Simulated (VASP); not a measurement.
# GaMo3 (Pm-3n) in VASP: single point with PBEsol

Aim: the single point of GaMo3 with PBEsol.

Everything below comes from runs of VASP 6.6.1. Logs are shortened: lines on timing, memory, paths and dates and some standing lists are left out, and cuts for length are marked.

## (1) Starting point

The structure is cubic, space group Pm-3n (No. 223). Conventional cell: a = 4.945 Å, b = 4.945 Å, c = 4.945 Å, α = 90.00°, β = 90.00°, γ = 90.00°. Ga (site symmetry m-3) has 12 Mo at 2.76 Å as nearest neighbours. Around Mo (site symmetry -4m2) lie 2 Mo at 2.47 Å and 4 Ga at 2.76 Å.

## (2) Single point, PBEsol

The input, INCAR:

```
SYSTEM = GaMo3
PREC = Accurate
ENCUT = 520
EDIFF = 1E-6
ISMEAR = -1
SIGMA = 0.1
LREAL = .FALSE.
LASPH = .TRUE.
NELM = 100
ALGO = Normal
ISIF = 2
LWAVE = .FALSE.
LCHARG = .FALSE.
GGA = PS
NBANDS = 65
```

The input, KPOINTS:

```
regular mesh
0
G
  5 5 5
  0 0 0
```

The input, POSCAR:

```
GaMo3
1.0
    4.9448300000      0.0000000000      0.0000000000
    0.0000000000      4.9448300000      0.0000000000
    0.0000000000      0.0000000000      4.9448300000
Ga Mo
2 6
Direct
    0.0000000000      0.0000000000      0.0000000000
    0.5000000000      0.5000000000      0.5000000000
    0.2500000000      0.0000000000      0.5000000000
    0.5000000000      0.7500000000      0.0000000000
    0.7500000000      0.0000000000      0.5000000000
    0.5000000000      0.2500000000      0.0000000000
    0.0000000000      0.5000000000      0.7500000000
    0.0000000000      0.5000000000      0.2500000000
```

Potentials or basis: VASP PAW PBE potentials, release 64 (Ga_d, Mo_sv).

Launch:

```bash
$ cat potpaw_PBE.64/Ga_d/POTCAR potpaw_PBE.64/Mo_sv/POTCAR > POTCAR
$ mpirun -np 1 vasp_std > vasp.out
```

OUTCAR:

```text
SYSTEM = GaMo3
   PREC = Accurate
   ENCUT = 520
   EDIFF = 1E-6
   ISMEAR = -1
   LREAL = .FALSE.
   LASPH = .TRUE.
   NELM = 100
   ISIF = 2
   GGA = PS

 ion  position               nearest neighbor table
   1  0.000  0.000  0.000-   3 2.76   4 2.76   5 2.76   6 2.76   7 2.76   8 2.76   3 2.76   5 2.76
                             7 2.76   8 2.76   4 2.76   6 2.76
   2  0.500  0.500  0.500-   3 2.76   4 2.76   5 2.76   6 2.76   7 2.76   8 2.76   4 2.76   6 2.76
                             3 2.76   5 2.76   7 2.76   8 2.76
   3  0.250  0.000  0.500-   5 2.47   5 2.47   1 2.76   1 2.76   2 2.76   2 2.76   8 3.03   4 3.03
                             4 3.03   6 3.03   6 3.03   7 3.03   8 3.03   7 3.03
   4  0.500  0.750  0.000-   6 2.47   6 2.47   1 2.76   2 2.76   2 2.76   1 2.76   8 3.03   5 3.03
                             3 3.03   5 3.03   3 3.03   7 3.03   7 3.03   8 3.03
   5  0.750  0.000  0.500-   3 2.47   3 2.47   1 2.76   1 2.76   2 2.76   2 2.76   8 3.03   4 3.03
                             4 3.03   6 3.03   6 3.03   7 3.03   8 3.03   7 3.03
   6  0.500  0.250  0.000-   4 2.47   4 2.47   1 2.76   2 2.76   2 2.76   1 2.76   8 3.03   3 3.03
                             3 3.03   5 3.03   5 3.03   7 3.03   7 3.03   8 3.03
   7  0.000  0.500  0.750-   8 2.47   8 2.47   1 2.76   2 2.76   1 2.76   2 2.76   3 3.03   4 3.03
                             5 3.03   3 3.03   5 3.03   6 3.03   4 3.03   6 3.03
   8  0.000  0.500  0.250-   7 2.47   7 2.47   1 2.76   2 2.76   1 2.76   2 2.76   3 3.03   4 3.03
                             5 3.03   3 3.03   5 3.03   6 3.03   4 3.03   6 3.03

  LATTYP: Found a simple cubic cell.
 ALAT       =     4.9448300000

  Lattice vectors:

 A1 = (   4.9448300000,   0.0000000000,   0.0000000000)
 A2 = (   0.0000000000,   4.9448300000,   0.0000000000)
 A3 = (   0.0000000000,   0.0000000000,   4.9448300000)

Analysis of symmetry for initial positions (statically):
=====================================================================
 Subroutine PRICEL returns:
 Original cell was already a primitive cell.

 Routine SETGRP: Setting up the symmetry group for a
 simple cubic supercell.

 Subroutine GETGRP returns: Found 48 space group operations
 (whereof 24 operations were pure point group operations)
 out of a pool of 48 trial point group operations.

The static configuration has the point symmetry T_h .
 The point group associated with its full space group is O_h .

Analysis of symmetry for dynamics (positions and initial velocities):
=====================================================================
 Subroutine PRICEL returns:
 Original cell was already a primitive cell.

 Routine SETGRP: Setting up the symmetry group for a
 simple cubic supercell.

 Subroutine GETGRP returns: Found 48 space group operations
 (whereof 24 operations were pure point group operations)
 out of a pool of 48 trial point group operations.

The dynamic configuration has the point symmetry T_h .
 The point group associated with its full space group is O_h .

 Subroutine INISYM returns: Found 48 space group operations
 (whereof 24 operations are pure point group operations),
 and found     1 'primitive' translations

----------------------------------------------------------------------------------------

                                     Primitive cell

  volume of cell :     120.9077

  direct lattice vectors                    reciprocal lattice vectors
     4.944830000  0.000000000  0.000000000     0.202231422  0.000000000  0.000000000
     0.000000000  4.944830000  0.000000000     0.000000000  0.202231422  0.000000000
     0.000000000  0.000000000  4.944830000     0.000000000  0.000000000  0.202231422

  length of vectors
     4.944830000  4.944830000  4.944830000     0.202231422  0.202231422  0.202231422

  position of ions in fractional coordinates (direct lattice)
     0.000000000  0.000000000  0.000000000
     0.500000000  0.500000000  0.500000000
     0.250000000  0.000000000  0.500000000
     0.500000000  0.750000000  0.000000000
     0.750000000  0.000000000  0.500000000
     0.500000000  0.250000000  0.000000000
     0.000000000  0.500000000  0.750000000
     0.000000000  0.500000000  0.250000000

  ion indices of the primitive-cell ions
   primitive index   ion index
                 1           1
                 2           2
                 3           3
                 4           4
                 5           5
                 6           6
                 7           7
                 8           8

----------------------------------------------------------------------------------------

 KPOINTS: regular mesh

Automatic generation of k-mesh.
 Grid dimensions read from file:
 generate k-points for:    5    5    5

 Generating k-lattice:

  Cartesian coordinates                     Fractional coordinates (reciprocal lattice)
     0.040446284  0.000000000  0.000000000     0.200000000  0.000000000  0.000000000
     0.000000000  0.040446284  0.000000000     0.000000000  0.200000000  0.000000000
     0.000000000  0.000000000  0.040446284     0.000000000  0.000000000  0.200000000

  Length of vectors
     0.040446284  0.040446284  0.040446284

  Shift w.r.t. Gamma in fractional coordinates (k-lattice)
     0.000000000  0.000000000  0.000000000

 Subroutine IBZKPT returns following result:
 ===========================================

 Found     10 irreducible k-points:

 Following reciprocal coordinates:
            Coordinates               Weight
  0.000000  0.000000  0.000000      1.000000
  0.200000  0.000000  0.000000      6.000000
  0.400000  0.000000  0.000000      6.000000
  0.200000  0.200000  0.000000     12.000000
  0.400000  0.200000  0.000000     24.000000
  0.400000  0.400000  0.000000     12.000000
  0.200000  0.200000  0.200000      8.000000
  0.400000  0.200000  0.200000     24.000000
  0.400000  0.400000  0.200000     24.000000
  0.400000  0.400000  0.400000      8.000000
   k-points           NKPTS =     10   k-points in BZ     NKDIM =     10   number of bands    NBANDS=     65
   number of dos      NEDOS =    301   number of ions     NIONS =      8
   total plane-waves  NPLWV =  64000
   dimension x,y,z NGX =    40 NGY =   40 NGZ =   40
   dimension x,y,z NGXF=    80 NGYF=   80 NGZF=   80
   ions per type =               2   6
   NGX,Y,Z   is equivalent  to a cutoff of  13.45, 13.45, 13.45 a.u.
   NGXF,Y,Z  is equivalent  to a cutoff of  26.90, 26.90, 26.90 a.u.
 SYSTEM =  GaMo3
   PREC   = accura    normal or accurate (medium, high low for compatibility)
   ISTART =      0    job   : 0-new  1-cont  2-samecut
   ICHARG =      2    charge: 1-file 2-atom 10-const
   ISPIN  =      1    spin polarized calculation?
   LNONCOLLINEAR =      F non collinear calculations
   LSORBIT =      F    spin-orbit coupling
   LASPH  =      T    aspherical Exc in radial PAW
   ENCUT  =  520.0 eV  38.22 Ry    6.18 a.u.   9.19  9.19  9.19*2*pi/ulx,y,z
   NELM   =    100;   NELMIN=  2; NELMDL= -5     # of ELM steps
   EDIFF  = 0.1E-05   stopping-criterion for ELM
   LREAL  =      F    real-space projection
   EDIFFG = 0.1E-04   stopping-criterion for IOM
   NSW    =      0    number of steps for IOM
   IBRION =     -1    ionic relax: 0-MD 1-quasi-New 2-CG
   NFREE  =      0    steps in history (QN), initial steepest desc. (CG)
   ISIF   =      2    stress and relaxation
   ISYM   =      2    0-nonsym 1-usesym 2-fastsym
   POTIM  = 0.5000    time-step for ionic-motion
   TEBEG  =    0.0;   TEEND  =   0.0 temperature during run
   PSTRESS=    0.0 pullay stress
   NELECT =     110.0000    total number of electrons
   NUPDOWN=      -1.0000    fix difference up-down
   EMIN   =  10.00;   EMAX   =-10.00  energy-range for DOS
   EFERMI =   0.00;   METHOD = LEGACY
   ISMEAR =    -1;   SIGMA  =   0.10  broadening in eV -4-tet -1-fermi 0-gaus
   EFERMI_NEDOS =   21; number of points for ismear=-14 and -15
   IALGO  =     38    algorithm
   IMIX   =      4    mixing-type and parameters
     AMIX     =   0.40;   BMIX     =  1.00
     AMIX_MAG =   1.60;   BMIX_MAG =  1.00
  volume/ion in A,a.u.               =      15.11       101.99
  Fermi-wavevector in a.u.,A,eV,Ry     =   1.586309  2.997689 34.237362  2.516375
  Thomas-Fermi vector in A             =   2.685640
   LORBIT       =      0    0 simple, 1 ext, 2 COOP (PROOUT), +10 PAW based schemes
   GGA     = PS    functional components
   LHFCALC =     F    Hartree Fock is set to
   AEXX    =    0.0000 exact exchange contribution
   IVDW    =     0    specifies the selected vdW correction
   LEPSILON=     F    determine dielectric tensor
   LRPA    =     F    only Hartree local field effects (RPA)
 non-spin polarized calculation
  energy-cutoff  :      520.00
  volume of cell :      120.91
 maximum number of plane-waves:      3271
 NGX is ok and might be reduce to    40
   NGX = 19   NGY = 19   NGZ = 19

 number of electron     109.9999962 magnetization

 Free energy of the ion-electron system (eV)
  ---------------------------------------------------
  ext. energy  EPLUGINS =         0.00000000
  ---------------------------------------------------
  free energy    TOTEN  =       -78.99870233 eV

  energy without entropy =      -78.87935281  energy(sigma->0) =      -78.93902757

 E-fermi :  11.3733     XC(G=0): -13.3769

 val. band max:       11.2853561646   @ k =   0.4000   0.4000   0.0000
 cond. band min:      11.4497481110   @ k =   0.4000   0.2000   0.2000
 fundamental gap:      0.1643919464
 Fermi energy:        11.3732897238

 k-point     1 :       0.0000    0.0000    0.0000
  band No.  band energies     occupation
      1     -49.6031      2.00000
      2     -49.5031      2.00000
      3     -49.5031      2.00000
      4     -49.2060      2.00000
      5     -49.2060      2.00000
      6     -49.2060      2.00000
[... 57 lines left out ...]
     64      14.3013      0.00000
     65      14.5844      0.00000

 k-point     2 :       0.2000    0.0000    0.0000
  band No.  band energies     occupation
      1     -49.5880      2.00000
      2     -49.5103      2.00000
      3     -49.4813      2.00000
      4     -49.2378      2.00000
      5     -49.2060      2.00000
      6     -49.2060      2.00000
[... 57 lines left out ...]
     64      14.4334      0.00000
     65      14.5632      0.00000

 k-point     3 :       0.4000    0.0000    0.0000
  band No.  band energies     occupation
      1     -49.5579      2.00000
      2     -49.5300      2.00000
      3     -49.4138      2.00000
      4     -49.3191      2.00000
      5     -49.2060      2.00000
      6     -49.2060      2.00000
[... 57 lines left out ...]
     64      14.2436      0.00000
     65      14.2498      0.00000

 k-point     4 :       0.2000    0.2000    0.0000
  band No.  band energies     occupation
      1     -49.5727      2.00000
      2     -49.5009      2.00000
      3     -49.4760      2.00000
      4     -49.2410      2.00000
      5     -49.2349      2.00000
      6     -49.2060      2.00000
[... 57 lines left out ...]
     64      14.2467      0.00000
     65      14.3505      0.00000

 k-point     5 :       0.4000    0.2000    0.0000
  band No.  band energies     occupation
      1     -49.5468      2.00000
      2     -49.5094      2.00000
      3     -49.4151      2.00000
      4     -49.3201      2.00000
      5     -49.2377      2.00000
      6     -49.2060      2.00000
[... 57 lines left out ...]
     64      13.9972      0.00000
     65      14.3359      0.00000

 k-point     6 :       0.4000    0.4000    0.0000
  band No.  band energies     occupation
      1     -49.5383      2.00000
      2     -49.4482      2.00000
      3     -49.4057      2.00000
      4     -49.3320      2.00000
      5     -49.3083      2.00000
      6     -49.2060      2.00000
[... 57 lines left out ...]
     64      13.9012      0.00000
     65      14.0691      0.00000

 k-point     7 :       0.2000    0.2000    0.2000
  band No.  band energies     occupation
      1     -49.5550      2.00000
      2     -49.4822      2.00000
      3     -49.4822      2.00000
      4     -49.2405      2.00000
      5     -49.2405      2.00000
      6     -49.2333      2.00000
[... 57 lines left out ...]
     64      14.1199      0.00000
     65      14.1282      0.00000

 k-point     8 :       0.4000    0.2000    0.2000
  band No.  band energies     occupation
      1     -49.5242      2.00000
      2     -49.4993      2.00000
      3     -49.4167      2.00000
      4     -49.3208      2.00000
      5     -49.2390      2.00000
      6     -49.2370      2.00000
[... 57 lines left out ...]
     64      13.8038      0.00000
     65      13.9668      0.00000

 k-point     9 :       0.4000    0.4000    0.2000
  band No.  band energies     occupation
      1     -49.5082      2.00000
      2     -49.4428      2.00000
      3     -49.4090      2.00000
      4     -49.3305      2.00000
      5     -49.3116      2.00000
      6     -49.2384      2.00000
[... 57 lines left out ...]
     64      13.5233      0.00000
     65      13.9545      0.00000

 k-point    10 :       0.4000    0.4000    0.4000
  band No.  band energies     occupation
      1     -49.4387      2.00000
      2     -49.4190      2.00000
      3     -49.4190      2.00000
      4     -49.3258      2.00000
      5     -49.3258      2.00000
      6     -49.3156      2.00000
[... 57 lines left out ...]
     64      13.3824      0.00000
     65      13.3850      0.00000

------------------------ aborting loop because EDIFF is reached ----------------------------------------

  FORCE on cell =-STRESS in cart. coord.  units (eV):
  Direction    XX          YY          ZZ          XY          YZ          ZX
  --------------------------------------------------------------------------------------
  -------------------------------------------------------------------------------------
  Total       -3.3694080     -3.3694080     -3.3694080      0.0000000      0.0000000     -0.0000000
  in kB      -44.6488310    -44.6488310    -44.6488310      0.0000000      0.0000000     -0.0000000
  external PRESSURE =     -44.6488310 kB  Pullay stress =       0.0000000 kB

 VOLUME and BASIS-vectors are now :
 -----------------------------------------------------------------------------
  energy-cutoff  :      520.00
  volume of cell :      120.91
      direct lattice vectors                 reciprocal lattice vectors
     4.944830000  0.000000000  0.000000000     0.202231422  0.000000000  0.000000000
     0.000000000  4.944830000  0.000000000     0.000000000  0.202231422  0.000000000
     0.000000000  0.000000000  4.944830000     0.000000000  0.000000000  0.202231422

 POSITION                                       TOTAL-FORCE (eV/Angst)
 -----------------------------------------------------------------------------------
      0.00000      0.00000      0.00000        -0.000000      0.000000     -0.000000
      2.47241      2.47241      2.47241        -0.000000      0.000000     -0.000000
      1.23621      0.00000      2.47241        -0.000000      0.000000     -0.000000
      2.47241      3.70862      0.00000         0.000000      0.000000      0.000000
      3.70862      0.00000      2.47241         0.000000     -0.000000      0.000000
      2.47241      1.23621      0.00000         0.000000     -0.000000     -0.000000
      0.00000      2.47241      3.70862        -0.000000      0.000000     -0.000000
      0.00000      2.47241      1.23621         0.000000     -0.000000      0.000000
 -----------------------------------------------------------------------------------
    total drift:                               -0.000000     -0.000000      0.000000

  FREE ENERGIE OF THE ION-ELECTRON SYSTEM (eV)
  ---------------------------------------------------
  free  energy   TOTEN  =       -78.9987023278 eV

  energy  without entropy=      -78.8793528111  energy(sigma->0) =      -78.93902757
```

Wall time 84 s (1 thread of AMD EPYC 7R13 (Zen 3), shared host); peak memory 0.23 GiB.

Results:

```
Free energy            : -78.9987 eV
Pressure               : -4.5 GPa
Band gap on the k mesh : none (metal or under the smearing width)
```

Levels at points of the mesh, in eV from the Fermi level:
```csv
k point,band 52,band 53,band 54,band 55,band 56,band 57
"(0.00, 0.00, 0.00)",-1.58,-1.18,-1.18,1.43,1.43,1.43
```

Caveat: the PAW data sets were made with another functional, which shifts forces and pressure a little.
